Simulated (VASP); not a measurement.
# ScCd (Pm-3m) in VASP: relaxation of cell and atoms with PBEsol

Aim: the relaxation of cell and atoms of ScCd with PBEsol.

Everything below comes from runs of VASP 6.6.1. Logs are shortened: lines on timing, memory, paths and dates and some standing lists are left out, and cuts for length are marked.

### Step 1. The cell of the first run

The structure is cubic, space group Pm-3m (No. 221). Conventional cell: a = 3.526 Å, b = 3.526 Å, c = 3.526 Å, α = 90.00°, β = 90.00°, γ = 90.00°. Within 4.0 Å of Sc (site symmetry m-3m) lie 8 Cd at 3.05 Å and 6 Sc at 3.53 Å. Within 4.0 Å of Cd (site symmetry m-3m) lie 8 Sc at 3.05 Å and 6 Cd at 3.53 Å.

### Step 2. Relaxation of cell and atoms, PBEsol

File INCAR:

```
PREC = Accurate
ENCUT = 600
EDIFF = 1E-7
ISMEAR = -1
SIGMA = 0.1
LREAL = False
LASPH = True
NELM = 60
ALGO = Normal
ISIF = 3
LWAVE = False
LCHARG = False
GGA = PS
IBRION = 2
NSW = 100
EDIFFG = -0.002
```

File KPOINTS:

```
Automatic mesh
0
Gamma
  14 14 14
```

File POSCAR:

```
ScCd
1.0
    3.5262555900      0.0000000000      0.0000000000
    0.0000000000      3.5262555900      0.0000000000
    0.0000000000      0.0000000000      3.5262555900
Sc Cd
1 1
Direct
    0.5000000000      0.5000000000      0.5000000000
    0.0000000000      0.0000000000      0.0000000000
```

Potentials or basis: VASP PAW PBE potentials, release 64 (Sc_sv, Cd).

Started as:

```sh
$ cat potpaw_PBE.64/Sc_sv/POTCAR potpaw_PBE.64/Cd/POTCAR > POTCAR
$ mpirun -np 1 vasp_std > vasp.out
```

OUTCAR:

```text
PREC = Accurate
   ENCUT = 600
   EDIFF = 1E-7
   ISMEAR = -1
   LREAL = False
   LASPH = True
   NELM = 60
   ISIF = 3
   GGA = PS
   IBRION = 2
   NSW = 100
   EDIFFG = -0.002

 ion  position               nearest neighbor table
   1  0.500  0.500  0.500-   2 3.05   2 3.05   2 3.05   2 3.05   2 3.05   2 3.05   2 3.05   2 3.05

   2  0.000  0.000  0.000-   1 3.05   1 3.05   1 3.05   1 3.05   1 3.05   1 3.05   1 3.05   1 3.05

  LATTYP: Found a simple cubic cell.
 ALAT       =     3.5262555900

  Lattice vectors:

 A1 = (   3.5262555900,   0.0000000000,   0.0000000000)
 A2 = (   0.0000000000,   3.5262555900,   0.0000000000)
 A3 = (   0.0000000000,   0.0000000000,   3.5262555900)

Analysis of symmetry for initial positions (statically):
=====================================================================
 Subroutine PRICEL returns:
 Original cell was already a primitive cell.

 Routine SETGRP: Setting up the symmetry group for a
 simple cubic supercell.

 Subroutine GETGRP returns: Found 48 space group operations
 (whereof 48 operations were pure point group operations)
 out of a pool of 48 trial point group operations.

The static configuration has the point symmetry O_h .

Analysis of symmetry for dynamics (positions and initial velocities):
=====================================================================
 Subroutine PRICEL returns:
 Original cell was already a primitive cell.

 Routine SETGRP: Setting up the symmetry group for a
 simple cubic supercell.

 Subroutine GETGRP returns: Found 48 space group operations
 (whereof 48 operations were pure point group operations)
 out of a pool of 48 trial point group operations.

The dynamic configuration has the point symmetry O_h .

 Subroutine INISYM returns: Found 48 space group operations
 (whereof 48 operations are pure point group operations),
 and found     1 'primitive' translations

----------------------------------------------------------------------------------------

                                     Primitive cell

  volume of cell :      43.8471

  direct lattice vectors                    reciprocal lattice vectors
     3.526255590  0.000000000  0.000000000     0.283586931  0.000000000  0.000000000
     0.000000000  3.526255590  0.000000000     0.000000000  0.283586931  0.000000000
     0.000000000  0.000000000  3.526255590     0.000000000  0.000000000  0.283586931

  length of vectors
     3.526255590  3.526255590  3.526255590     0.283586931  0.283586931  0.283586931

  position of ions in fractional coordinates (direct lattice)
     0.500000000  0.500000000  0.500000000
     0.000000000  0.000000000  0.000000000

  ion indices of the primitive-cell ions
   primitive index   ion index
                 1           1
                 2           2

----------------------------------------------------------------------------------------

 KPOINTS: Automatic mesh

Automatic generation of k-mesh.
 Grid dimensions read from file:
 generate k-points for:   14   14   14

 Generating k-lattice:

  Cartesian coordinates                     Fractional coordinates (reciprocal lattice)
     0.020256209  0.000000000  0.000000000     0.071428571  0.000000000  0.000000000
     0.000000000  0.020256209  0.000000000     0.000000000  0.071428571  0.000000000
     0.000000000  0.000000000  0.020256209     0.000000000  0.000000000  0.071428571

  Length of vectors
     0.020256209  0.020256209  0.020256209

  Shift w.r.t. Gamma in fractional coordinates (k-lattice)
     0.000000000  0.000000000  0.000000000

 Subroutine IBZKPT returns following result:
 ===========================================

 Found    120 irreducible k-points:

 Following reciprocal coordinates:
            Coordinates               Weight
  0.000000  0.000000  0.000000      1.000000
  0.071429  0.000000  0.000000      6.000000
  0.142857  0.000000  0.000000      6.000000
  0.214286  0.000000  0.000000      6.000000
  0.285714  0.000000  0.000000      6.000000
  0.357143  0.000000  0.000000      6.000000
[... 16 lines left out ...]
  0.285714  0.214286  0.000000     24.000000
  0.357143  0.214286  0.000000     24.000000
 [... further k-points ...]
   k-points           NKPTS =    120   k-points in BZ     NKDIM =    120   number of bands    NBANDS=     15
   number of dos      NEDOS =    301   number of ions     NIONS =      2
   total plane-waves  NPLWV =  21952
   dimension x,y,z NGX =    28 NGY =   28 NGZ =   28
   dimension x,y,z NGXF=    56 NGYF=   56 NGZF=   56
   ions per type =               1   1
   NGX,Y,Z   is equivalent  to a cutoff of  13.20, 13.20, 13.20 a.u.
   NGXF,Y,Z  is equivalent  to a cutoff of  26.40, 26.40, 26.40 a.u.
 SYSTEM =  unknown system
   PREC   = accura    normal or accurate (medium, high low for compatibility)
   ISTART =      0    job   : 0-new  1-cont  2-samecut
   ICHARG =      2    charge: 1-file 2-atom 10-const
   ISPIN  =      1    spin polarized calculation?
   LNONCOLLINEAR =      F non collinear calculations
   LSORBIT =      F    spin-orbit coupling
   LASPH  =      T    aspherical Exc in radial PAW
   ENCUT  =  600.0 eV  44.10 Ry    6.64 a.u.   7.04  7.04  7.04*2*pi/ulx,y,z
   NELM   =     60;   NELMIN=  2; NELMDL= -5     # of ELM steps
   EDIFF  = 0.1E-06   stopping-criterion for ELM
   LREAL  =      F    real-space projection
   EDIFFG = -.2E-02   stopping-criterion for IOM
   NSW    =    100    number of steps for IOM
   IBRION =      2    ionic relax: 0-MD 1-quasi-New 2-CG
   NFREE  =      1    steps in history (QN), initial steepest desc. (CG)
   ISIF   =      3    stress and relaxation
   ISYM   =      2    0-nonsym 1-usesym 2-fastsym
   POTIM  = 0.5000    time-step for ionic-motion
   TEBEG  =    0.0;   TEEND  =   0.0 temperature during run
   PSTRESS=    0.0 pullay stress
   NELECT =      23.0000    total number of electrons
   NUPDOWN=      -1.0000    fix difference up-down
   EMIN   =  10.00;   EMAX   =-10.00  energy-range for DOS
   EFERMI =   0.00;   METHOD = LEGACY
   ISMEAR =    -1;   SIGMA  =   0.10  broadening in eV -4-tet -1-fermi 0-gaus
   EFERMI_NEDOS =   21; number of points for ismear=-14 and -15
   IALGO  =     38    algorithm
   IMIX   =      4    mixing-type and parameters
     AMIX     =   0.40;   BMIX     =  1.00
     AMIX_MAG =   1.60;   BMIX_MAG =  1.00
  volume/ion in A,a.u.               =      21.92       147.95
  Fermi-wavevector in a.u.,A,eV,Ry     =   1.320293  2.494992 23.717317  1.743174
  Thomas-Fermi vector in A             =   2.450130
   LORBIT       =      0    0 simple, 1 ext, 2 COOP (PROOUT), +10 PAW based schemes
   GGA     = PS    functional components
   LHFCALC =     F    Hartree Fock is set to
   AEXX    =    0.0000 exact exchange contribution
   IVDW    =     0    specifies the selected vdW correction
   LEPSILON=     F    determine dielectric tensor
   LRPA    =     F    only Hartree local field effects (RPA)
 conjugate gradient relaxation of ions
 non-spin polarized calculation
  energy-cutoff  :      600.00
  volume of cell :       43.85
 maximum number of plane-waves:      1492
   NGX = 15   NGY = 15   NGZ = 15

--------------------------------------- Ionic step        1  -------------------------------------------

 number of electron      23.0000006 magnetization

 Free energy of the ion-electron system (eV)
  ---------------------------------------------------
  ext. energy  EPLUGINS =         0.00000000
  ---------------------------------------------------
  free energy    TOTEN  =        -8.49453103 eV

  energy without entropy =       -8.42792092  energy(sigma->0) =       -8.46122598

------------------------ aborting loop because EDIFF is reached ----------------------------------------

  FORCE on cell =-STRESS in cart. coord.  units (eV):
  Direction    XX          YY          ZZ          XY          YZ          ZX
  --------------------------------------------------------------------------------------
  -------------------------------------------------------------------------------------
  Total       -0.6384468     -0.6384468     -0.6384468      0.0000000      0.0000000     -0.0000000
  in kB      -23.3288825    -23.3288825    -23.3288825      0.0000000      0.0000000     -0.0000000
  external PRESSURE =     -23.3288825 kB  Pullay stress =       0.0000000 kB
[... 57 lines left out ...]
  energy  without entropy=       -8.4375598709  energy(sigma->0) =       -8.47054484

--------------------------------------- Ionic step        3  -------------------------------------------

 number of electron      23.0000013 magnetization

 Free energy of the ion-electron system (eV)
  ---------------------------------------------------
  ext. energy  EPLUGINS =         0.00000000
  ---------------------------------------------------
  free energy    TOTEN  =        -8.50531529 eV

  energy without entropy =       -8.43921368  energy(sigma->0) =       -8.47226449

 E-fermi :   3.7106     XC(G=0): -10.9756

 val. band max:        3.6909068159   @ k =   0.2143   0.2143   0.1429
 cond. band min:       3.7173244030   @ k =   0.2857   0.2143   0.2143
 fundamental gap:      0.0264175871
 Fermi energy:         3.7105689284

 k-point     1 :       0.0000    0.0000    0.0000
  band No.  band energies     occupation
      1     -45.9608      2.00000
      2     -24.6260      2.00000
      3     -24.6260      2.00000
      4     -24.6260      2.00000
      5      -5.1705      2.00000
      6      -5.1705      2.00000
      7      -4.6993      2.00000
      8      -4.6993      2.00000
      9      -4.6993      2.00000
     10      -3.7712      2.00000
     11       3.9003      0.26079
     12       3.9003      0.26079
     13       6.2670      0.00000
     14       6.2670      0.00000
     15       6.2670      0.00000
[... 397 lines left out ...]
 k-point    24 :       0.3571    0.2143    0.0000
  band No.  band energies     occupation
      1     -45.9498      2.00000
      2     -24.7189      2.00000
      3     -24.6636      2.00000
      4     -24.6145      2.00000
      5      -5.0176      2.00000
      6      -4.9468      2.00000
      7      -4.8233      2.00000
      8      -4.7451      2.00000
      9      -4.7399      2.00000
     10      -1.3905      2.00000
     11       2.1644      2.00000
     12       3.8862      0.29456
     13       4.5521      0.00044
     14       5.1806      0.00000
     15       5.9638      0.00000

 [... further k-points ...]
[... 5 lines left out ...]
  --------------------------------------------------------------------------------------
  -------------------------------------------------------------------------------------
  Total        0.0025072      0.0025072      0.0025072      0.0000000      0.0000000      0.0000000
  in kB        0.0947174      0.0947174      0.0947174      0.0000000      0.0000000      0.0000000
  external PRESSURE =       0.0947174 kB  Pullay stress =       0.0000000 kB
[... 17 lines left out ...]
  FREE ENERGIE OF THE ION-ELECTRON SYSTEM (eV)
  ---------------------------------------------------
  free  energy   TOTEN  =        -8.5053152949 eV

  energy  without entropy=       -8.4392136840  energy(sigma->0) =       -8.47226449

 reached required accuracy - stopping structural energy minimisation
```

Run time: 1.7 min. Hardware: 1 thread of Intel Xeon Platinum 8488C (Sapphire Rapids), shared host; peak memory 0.25 GiB.

Results:

```
Free energy                           : -8.5053 eV
Relaxed volume                        : 21.21 Å³/atom
Relaxed cell                          : a = 3.487 Å, b = 3.487 Å, c = 3.487 Å, α = 90.00°, β = 90.00°, γ = 90.00°
Space group after relaxing (to 0.1 Å) : Pm-3m (No. 221)
Energy gained by relaxing             : 5.4 meV/atom
Ionic steps                           : 3
Pressure after relaxing               : 0.0 GPa
Band gap on the k mesh                : zero (an odd number of electrons rules out a gap without spin polarisation)
```

The path:
```
step  energy change (eV)  largest force (eV/Å)  pressure (GPa)  volume (Å³)
   1              0.0000                0.0000           -2.33        43.85
   2             -0.0090                0.0000            1.04        41.85
   3             -0.0108                0.0000            0.01        42.41
```

Final structure:
```
CELL_PARAMETERS angstrom
3.48733 0.00000 0.00000
0.00000 3.48733 0.00000
0.00000 0.00000 3.48733
ATOMIC_POSITIONS crystal
Sc 0.50000 0.50000 0.50000
Cd 0.00000 0.00000 0.00000
```

Levels at points of the mesh, in eV from the Fermi level:
```
           k point  band 7  band 8  band 9  band 10  band 11  band 12  band 13  band 14  band 15
(0.00, 0.00, 0.00)   -8.41   -8.41   -8.41    -7.48     0.19     0.19     2.56     2.56     2.56
(0.50, 0.00, 0.00)   -8.54   -8.51   -8.37    -4.25    -3.66     0.20     1.01     1.01     2.47
(0.50, 0.50, 0.00)   -8.60   -8.60   -8.11    -3.16    -0.79    -0.79     0.29     1.97     1.97
(0.50, 0.50, 0.50)   -8.76   -8.10   -8.10    -1.56    -1.56    -1.56     1.36     3.20     3.20
```

Caveat: the PAW data sets were made with another functional, which shifts forces and pressure a little.
